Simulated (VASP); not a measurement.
# Pt3Rh: single point with r2SCAN

The system is Pt3Rh.

```
Rh Pt
1.0
     3.87320   -0.02376   -0.05811
    -0.02376    4.04358    0.04121
    -0.05811    0.04121    3.77184
Rh Pt
1 3
Direct
  0.49414 0.49670 0.49735
  0.49681 0.99239 0.99345
  0.00278 0.50374 0.99493
  0.00184 0.99992 0.50267
```

* Program: VASP 6.6.1
* Task: single point
* Functional: r2SCAN
* Potentials or basis: VASP PAW PBE potentials, release 64 (Rh_pv, Pt)
* Cutoff: 520 eV
* k mesh: 4 × 4 × 4
* Occupations: fermi-dirac, width 0.05 eV
* Spin: no spin polarisation

The pressure is 5.5 GPa and the largest force is 0.623 eV/Å.

Forces on the atoms (eV/Å):
```
Rh   0.258 -0.113 -0.043
Pt   0.367  0.244  0.376
Pt  -0.294 -0.258  0.180
Pt  -0.331  0.128 -0.512
```

Stress tensor (GPa, compression positive):
```
 7.62  0.62  4.64
 0.62 -1.61 -2.06
 4.64 -2.06 10.50
```

Levels at points of the mesh, in eV from the Fermi level:
| k point | band 20 | band 21 | band 22 | band 23 | band 24 | band 25 | band 26 | band 27 |
| --- | --- | --- | --- | --- | --- | --- | --- | --- |
| (0.00, 0.00, 0.00) | 0.45 | 0.61 | 0.82 | 0.94 | 1.12 | 1.61 | 2.47 | 3.04 |
| (0.50, 0.00, 0.00) | -1.59 | -1.36 | -1.02 | -0.61 | 0.50 | 0.75 | 7.58 | 8.16 |
| (0.00, 0.50, 0.00) | -1.44 | -1.38 | -0.67 | -0.34 | 0.93 | 1.10 | 8.38 | 8.51 |
| (0.50, 0.50, 0.00) | -1.90 | -1.81 | -1.43 | -1.35 | 1.68 | 1.84 | 1.94 | 2.54 |
| (0.00, 0.00, 0.50) | -1.75 | -1.26 | -1.16 | -0.72 | 0.30 | 0.58 | 7.24 | 8.41 |
| (0.50, 0.00, 0.50) | -1.65 | -1.50 | -1.21 | -1.05 | 2.24 | 2.36 | 2.89 | 3.15 |
| (0.00, 0.50, 0.50) | -1.87 | -1.64 | -1.36 | -1.23 | 1.86 | 2.05 | 2.32 | 2.79 |
| (0.50, 0.50, 0.50) | 0.07 | 0.16 | 0.19 | 0.27 | 0.32 | 0.39 | 0.48 | 0.59 |

It took 2.2 min on 1 thread of Intel(R) Xeon(R) 6975P-C (Granite Rapids) (shared host), peak memory 0.2 GiB.

Caveat: the k points lie up to 0.42 Å⁻¹ apart; the PAW data sets were made with another functional, which shifts forces and pressure a little; spin-orbit coupling is left out, which moves the levels of the heavy elements.
